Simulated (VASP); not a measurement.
# InRh (Pmmm) in VASP: notebook

InRh is run at these levels: PBEsol; tasks: single point.

Program: VASP 6.6.1. These are calculated values, not measurements. Logs are shortened: lines on timing, memory, paths and dates and some standing lists are left out, and cuts for length are marked.

## (1) The cell of the first run

The structure is orthorhombic, space group Pmmm (No. 47). Conventional cell: a = 3.004 Å, b = 3.196 Å, c = 3.388 Å, α = 90.00°, β = 90.00°, γ = 90.00°. Within 3.7 Å of In (site symmetry mmm) lie 8 Rh at 2.77 Å and 6 In at 3.00 to 3.39 Å. Rh (site symmetry mmm) has 8 In at 2.77 Å and 6 Rh at 3.00 to 3.39 Å within 3.7 Å.

## (2) Single point, PBEsol (strain -0.0600 x Voigt [1, -1, 0, 0, 0, 0])

File INCAR:

```
SYSTEM = InRh
  ALGO = Fast
  EDIFF = 1E-6
  ENCUT = 520
  GGA = PS
  ISIF = 2
  ISMEAR = 0
  LASPH = .True.
  LCHARG = .True.
  LELF = .True.
  LREAL = .False.
  LVHAR = .True.
  LWAVE = .False.
  NBANDS = 21
  NELM = 100
  PREC = Accurate
  SIGMA = 0.15
```

File KPOINTS:

```
k-points
0
Gamma
  16 16 16
  0 0 0
```

File POSCAR:

```
InRh
1.0
    3.0042400000      0.0000000000      0.0000000000
    0.0000000000      3.3877600000      0.0000000000
    0.0000000000      0.0000000000      3.1960000000
In Rh
1 1
Direct
    0.5000000000      0.5000000000      0.5000000000
    0.0000000000      0.0000000000      0.0000000000
```

Potentials or basis: VASP PAW PBE potentials, release 64 (In_d, Rh_pv).

Run with:

```console
cat potpaw_PBE.64/In_d/POTCAR potpaw_PBE.64/Rh_pv/POTCAR > POTCAR
mpirun -np 1 vasp_std > vasp.out
```

OUTCAR:

```text
SYSTEM = InRh
   EDIFF = 1E-6
   ENCUT = 520
   GGA = PS
   ISIF = 2
   ISMEAR = 0
   LASPH = .True.
   LREAL = .False.
   NELM = 100
   PREC = Accurate

 ion  position               nearest neighbor table
   1  0.500  0.500  0.500-   2 2.77   2 2.77   2 2.77   2 2.77   2 2.77   2 2.77   2 2.77   2 2.77

   2  0.000  0.000  0.000-   1 2.77   1 2.77   1 2.77   1 2.77   1 2.77   1 2.77   1 2.77   1 2.77

  LATTYP: Found a simple orthorhombic cell.
 ALAT       =     3.0042400000
 B/A-ratio  =     1.0638297872
 C/A-ratio  =     1.1276595745

  Lattice vectors:

 A1 = (  -3.0042400000,   0.0000000000,   0.0000000000)
 A2 = (   0.0000000000,   0.0000000000,   3.1960000000)
 A3 = (   0.0000000000,   3.3877600000,   0.0000000000)

Analysis of symmetry for initial positions (statically):
=====================================================================
 Subroutine PRICEL returns:
 Original cell was already a primitive cell.

 Routine SETGRP: Setting up the symmetry group for a
 simple orthorhombic supercell.

 Subroutine GETGRP returns: Found  8 space group operations
 (whereof  8 operations were pure point group operations)
 out of a pool of  8 trial point group operations.

The static configuration has the point symmetry D_2h.

Analysis of symmetry for dynamics (positions and initial velocities):
=====================================================================
 Subroutine PRICEL returns:
 Original cell was already a primitive cell.

 Routine SETGRP: Setting up the symmetry group for a
 simple orthorhombic supercell.

 Subroutine GETGRP returns: Found  8 space group operations
 (whereof  8 operations were pure point group operations)
 out of a pool of  8 trial point group operations.

The dynamic configuration has the point symmetry D_2h.

 Subroutine INISYM returns: Found  8 space group operations
 (whereof  8 operations are pure point group operations),
 and found     1 'primitive' translations

----------------------------------------------------------------------------------------

                                     Primitive cell

  volume of cell :      32.5278

  direct lattice vectors                    reciprocal lattice vectors
     3.004240000  0.000000000  0.000000000     0.332862887  0.000000000  0.000000000
     0.000000000  3.387760000  0.000000000     0.000000000  0.295180296  0.000000000
     0.000000000  0.000000000  3.196000000     0.000000000  0.000000000  0.312891114

  length of vectors
     3.004240000  3.387760000  3.196000000     0.332862887  0.295180296  0.312891114

  position of ions in fractional coordinates (direct lattice)
     0.500000000  0.500000000  0.500000000
     0.000000000  0.000000000  0.000000000

  ion indices of the primitive-cell ions
   primitive index   ion index
                 1           1
                 2           2

----------------------------------------------------------------------------------------

 KPOINTS: k-points

Automatic generation of k-mesh.
 Grid dimensions read from file:
 generate k-points for:   16   16   16

 Generating k-lattice:

  Cartesian coordinates                     Fractional coordinates (reciprocal lattice)
     0.020803930  0.000000000  0.000000000     0.062500000  0.000000000  0.000000000
     0.000000000  0.018448769  0.000000000     0.000000000  0.062500000  0.000000000
     0.000000000  0.000000000  0.019555695     0.000000000  0.000000000  0.062500000

  Length of vectors
     0.020803930  0.018448769  0.019555695

  Shift w.r.t. Gamma in fractional coordinates (k-lattice)
     0.000000000  0.000000000  0.000000000

 Subroutine IBZKPT returns following result:
 ===========================================

 Found    729 irreducible k-points:

 Following reciprocal coordinates:
            Coordinates               Weight
  0.000000  0.000000  0.000000      1.000000
  0.062500  0.000000  0.000000      2.000000
  0.125000  0.000000  0.000000      2.000000
  0.187500  0.000000  0.000000      2.000000
  0.250000  0.000000  0.000000      2.000000
  0.312500  0.000000  0.000000      2.000000
[... 16 lines left out ...]
  0.250000  0.125000  0.000000      4.000000
  0.312500  0.125000  0.000000      4.000000
 [... further k-points ...]
   k-points           NKPTS =    729   k-points in BZ     NKDIM =    729   number of bands    NBANDS=     21
   number of dos      NEDOS =    301   number of ions     NIONS =      2
   total plane-waves  NPLWV =  16128
   dimension x,y,z NGX =    24 NGY =   28 NGZ =   24
   dimension x,y,z NGXF=    48 NGYF=   56 NGZF=   48
   ions per type =               1   1
   NGX,Y,Z   is equivalent  to a cutoff of  13.28, 13.74, 12.48 a.u.
   NGXF,Y,Z  is equivalent  to a cutoff of  26.56, 27.48, 24.97 a.u.
 SYSTEM =  InRh
   PREC   = accura    normal or accurate (medium, high low for compatibility)
   ISTART =      0    job   : 0-new  1-cont  2-samecut
   ICHARG =      2    charge: 1-file 2-atom 10-const
   ISPIN  =      1    spin polarized calculation?
   LNONCOLLINEAR =      F non collinear calculations
   LSORBIT =      F    spin-orbit coupling
   LASPH  =      T    aspherical Exc in radial PAW
   ENCUT  =  520.0 eV  38.22 Ry    6.18 a.u.   5.59  6.30  5.94*2*pi/ulx,y,z
   NELM   =    100;   NELMIN=  2; NELMDL= -5     # of ELM steps
   EDIFF  = 0.1E-05   stopping-criterion for ELM
   LREAL  =      F    real-space projection
   EDIFFG = 0.1E-04   stopping-criterion for IOM
   NSW    =      0    number of steps for IOM
   IBRION =     -1    ionic relax: 0-MD 1-quasi-New 2-CG
   NFREE  =      0    steps in history (QN), initial steepest desc. (CG)
   ISIF   =      2    stress and relaxation
   ISYM   =      2    0-nonsym 1-usesym 2-fastsym
   POTIM  = 0.5000    time-step for ionic-motion
   TEBEG  =    0.0;   TEEND  =   0.0 temperature during run
   PSTRESS=    0.0 pullay stress
   NELECT =      28.0000    total number of electrons
   NUPDOWN=      -1.0000    fix difference up-down
   EMIN   =  10.00;   EMAX   =-10.00  energy-range for DOS
   EFERMI =   0.00;   METHOD = LEGACY
   ISMEAR =     0;   SIGMA  =   0.15  broadening in eV -4-tet -1-fermi 0-gaus
   EFERMI_NEDOS =   21; number of points for ismear=-14 and -15
   IALGO  =     68    algorithm
   IMIX   =      4    mixing-type and parameters
     AMIX     =   0.40;   BMIX     =  1.00
     AMIX_MAG =   1.60;   BMIX_MAG =  1.00
  volume/ion in A,a.u.               =      16.26       109.75
  Fermi-wavevector in a.u.,A,eV,Ry     =   1.557314  2.942897 32.997212  2.425227
  Thomas-Fermi vector in A             =   2.660982
   LORBIT       =      0    0 simple, 1 ext, 2 COOP (PROOUT), +10 PAW based schemes
   GGA     = PS    functional components
   LHFCALC =     F    Hartree Fock is set to
   AEXX    =    0.0000 exact exchange contribution
   IVDW    =     0    specifies the selected vdW correction
   LEPSILON=     F    determine dielectric tensor
   LRPA    =     F    only Hartree local field effects (RPA)
 non-spin polarized calculation
 RMM-DIIS sequential band-by-band and
 Gauss-broadening in eV      SIGMA  =   0.15
  energy-cutoff  :      520.00
  volume of cell :       32.53
 maximum number of plane-waves:       898
 NGX is ok and might be reduce to    24
   NGX = 11   NGY = 13   NGZ = 11

 number of electron      28.0000001 magnetization

 Free energy of the ion-electron system (eV)
  ---------------------------------------------------
  ext. energy  EPLUGINS =         0.00000000
  ---------------------------------------------------
  free energy    TOTEN  =       -11.95627727 eV

  energy without entropy =      -11.94845932  energy(sigma->0) =      -11.95236830

 E-fermi :  11.3312     XC(G=0): -12.9848

 val. band max:       11.3237683294   @ k =   0.0625   0.3750   0.4375
 cond. band min:      11.3317631121   @ k =   0.3750   0.2500   0.4375
 fundamental gap:      0.0079947827
 Fermi energy:        11.3311960455

 k-point     1 :       0.0000    0.0000    0.0000
  band No.  band energies     occupation
      1     -34.5928      2.00000
      2     -34.5764      2.00000
      3     -34.4965      2.00000
      4      -3.5918      2.00000
      5      -3.3807      2.00000
      6      -2.9819      2.00000
[... 13 lines left out ...]
     20      24.7800      0.00000
     21      26.5656      0.00000

 k-point     2 :       0.0625    0.0000    0.0000
  band No.  band energies     occupation
      1     -34.5924      2.00000
      2     -34.5760      2.00000
      3     -34.5015      2.00000
      4      -3.5669      2.00000
      5      -3.3754      2.00000
      6      -2.9792      2.00000
[... 13 lines left out ...]
     20      25.3870      0.00000
     21      26.6595      0.00000

 k-point     3 :       0.1250    0.0000    0.0000
  band No.  band energies     occupation
      1     -34.5912      2.00000
      2     -34.5748      2.00000
      3     -34.5158      2.00000
      4      -3.4978      2.00000
      5      -3.3587      2.00000
      6      -2.9718      2.00000
[... 13 lines left out ...]
     20      26.8774      0.00000
     21      26.8989      0.00000

 k-point     4 :       0.1875    0.0000    0.0000
  band No.  band energies     occupation
      1     -34.5895      2.00000
      2     -34.5730      2.00000
      3     -34.5372      2.00000
      4      -3.4076      2.00000
      5      -3.3208      2.00000
      6      -3.0012      2.00000
[... 13 lines left out ...]
     20      27.0912      0.00000
     21      27.4469      0.00000

 k-point     5 :       0.2500    0.0000    0.0000
  band No.  band energies     occupation
      1     -34.5874      2.00000
      2     -34.5708      2.00000
      3     -34.5623      2.00000
      4      -3.3504      2.00000
      5      -3.2274      2.00000
      6      -3.0495      2.00000
[... 13 lines left out ...]
     20      26.7824      0.00000
     21      26.9268      0.00000
[... 382 lines left out ...]
     20      26.1767      0.00000
     21      27.2738      0.00000

 k-point    22 :       0.1875    0.1250    0.0000
  band No.  band energies     occupation
      1     -34.5891      2.00000
      2     -34.5781      2.00000
      3     -34.5368      2.00000
      4      -3.4016      2.00000
      5      -3.2778      2.00000
      6      -3.0197      2.00000
[... 13 lines left out ...]
     20      25.9588      0.00000
     21      27.0221      0.00000

 k-point    23 :       0.2500    0.1250    0.0000
  band No.  band energies     occupation
      1     -34.5870      2.00000
      2     -34.5759      2.00000
      3     -34.5618      2.00000
      4      -3.3376      2.00000
      5      -3.1924      2.00000
      6      -3.0741      2.00000
[... 13 lines left out ...]
     20      25.0539      0.00000
     21      26.8430      0.00000

 k-point    24 :       0.3125    0.1250    0.0000
  band No.  band energies     occupation
      1     -34.5868      2.00000
      2     -34.5849      2.00000
      3     -34.5736      2.00000
      4      -3.3033      2.00000
      5      -3.1277      2.00000
      6      -3.0776      2.00000
[... 13 lines left out ...]
     20      24.1407      0.00000
     21      26.4133      0.00000

 [... further k-points ...]
[... 5 lines left out ...]
  --------------------------------------------------------------------------------------
  -------------------------------------------------------------------------------------
  Total        1.1306117     -0.2853641     -0.8303539      0.0000000      0.0000000      0.0000000
  in kB       55.6890797    -14.0558102    -40.8996699      0.0000000      0.0000000      0.0000000
  external PRESSURE =       0.2445332 kB  Pullay stress =       0.0000000 kB

 VOLUME and BASIS-vectors are now :
 -----------------------------------------------------------------------------
  energy-cutoff  :      520.00
  volume of cell :       32.53
      direct lattice vectors                 reciprocal lattice vectors
     3.004240000  0.000000000  0.000000000     0.332862887  0.000000000  0.000000000
     0.000000000  3.387760000  0.000000000     0.000000000  0.295180296  0.000000000
     0.000000000  0.000000000  3.196000000     0.000000000  0.000000000  0.312891114

 POSITION                                       TOTAL-FORCE (eV/Angst)
 -----------------------------------------------------------------------------------
      1.50212      1.69388      1.59800         0.000000      0.000000      0.000000
      0.00000      0.00000      0.00000         0.000000      0.000000      0.000000
 -----------------------------------------------------------------------------------
    total drift:                                0.000000      0.000000     -0.000000

  FREE ENERGIE OF THE ION-ELECTRON SYSTEM (eV)
  ---------------------------------------------------
  free  energy   TOTEN  =       -11.9562772723 eV

  energy  without entropy=      -11.9484593193  energy(sigma->0) =      -11.95236830
```

Run time: 12 min. Hardware: 1 thread of Intel Xeon 8259CL, shared host; peak memory 0.55 GiB.

What came out:

- Free energy: -11.9563 eV
- Pressure: 0.0 GPa
- Band gap on the k mesh: zero (bands 14 and 15 overlap by 2.24 eV)

Caveat: the cell differs from its parent crystal (strain -0.0600 x Voigt [1, -1, 0, 0, 0, 0]); the stress differs along the axes, from -4 to 6 GPa; the PAW data sets were made with another functional, which shifts forces and pressure a little; spin-orbit coupling is left out, which moves the levels of the heavy elements.

## (3) Single point, PBEsol (strain +0.0450 x Voigt [1, -1, 0, 0, 0, 0])

INCAR: that of step 2 with these lines changed.

```diff
@@ -14,3 +14,3 @@
   NBANDS = 21
-  NELM = 100
+  NELM = 60
   PREC = Accurate
```

KPOINTS is that of step 2.

File POSCAR:

```
InRh
1.0
    3.3398200000      0.0000000000      0.0000000000
    0.0000000000      3.0521800000      0.0000000000
    0.0000000000      0.0000000000      3.1960000000
In Rh
1 1
Direct
    0.5000000000      0.5000000000      0.5000000000
    0.0000000000      0.0000000000      0.0000000000
```

Potentials or basis: VASP PAW PBE potentials, release 64 (In_d, Rh_pv).

Run with:

```console
cat potpaw_PBE.64/In_d/POTCAR potpaw_PBE.64/Rh_pv/POTCAR > POTCAR
mpirun -np 1 vasp_std > vasp.out
```

Wall time 12 min (1 thread of Intel Xeon 8259CL, shared host); peak memory 0.55 GiB.

Results (log left out):

```yaml
Free_energy: -11.9734 eV
Pressure: -0.2 GPa
Band_gap_on_the_k_mesh: zero (bands 14 and 15 overlap by 2.15 eV)
```

Stress tensor (GPa, compression positive):
```
-0.77  0.00  0.00
 0.00  3.22  0.00
 0.00  0.00 -3.18
```

Levels at points of the mesh, in eV from the Fermi level:
| k point | band 11 | band 12 | band 13 | band 14 | band 15 | band 16 | band 17 | band 18 |
| --- | --- | --- | --- | --- | --- | --- | --- | --- |
| (0.00, 0.00, 0.00) | -3.23 | -1.24 | -1.04 | -0.93 | 3.44 | 4.64 | 6.05 | 10.20 |
| (0.50, 0.00, 0.00) | -3.42 | -2.53 | -2.11 | -1.04 | -0.37 | 10.32 | 10.45 | 11.45 |
| (0.00, 0.50, 0.00) | -3.17 | -2.86 | -2.52 | -1.36 | 0.75 | 9.86 | 10.41 | 10.79 |
| (0.50, 0.50, 0.00) | -2.51 | -1.94 | -1.77 | -1.59 | -0.40 | 3.05 | 3.88 | 10.12 |
| (0.00, 0.00, 0.50) | -3.31 | -2.88 | -2.12 | -1.15 | 0.14 | 9.61 | 9.99 | 10.51 |
| (0.50, 0.00, 0.50) | -2.60 | -2.35 | -1.49 | -1.40 | -0.59 | 2.79 | 3.27 | 11.16 |
| (0.00, 0.50, 0.50) | -2.19 | -1.89 | -1.86 | -1.80 | -0.22 | 3.27 | 4.29 | 9.21 |
| (0.50, 0.50, 0.50) | -4.66 | -0.51 | -0.15 | 0.43 | 4.41 | 4.42 | 4.46 | 5.20 |

Caveat: the cell differs from its parent crystal (strain +0.0450 x Voigt [1, -1, 0, 0, 0, 0]); the stress differs along the axes, from -3 to 3 GPa; the PAW data sets were made with another functional, which shifts forces and pressure a little; spin-orbit coupling is left out, which moves the levels of the heavy elements.

[end of part 1 of 2]
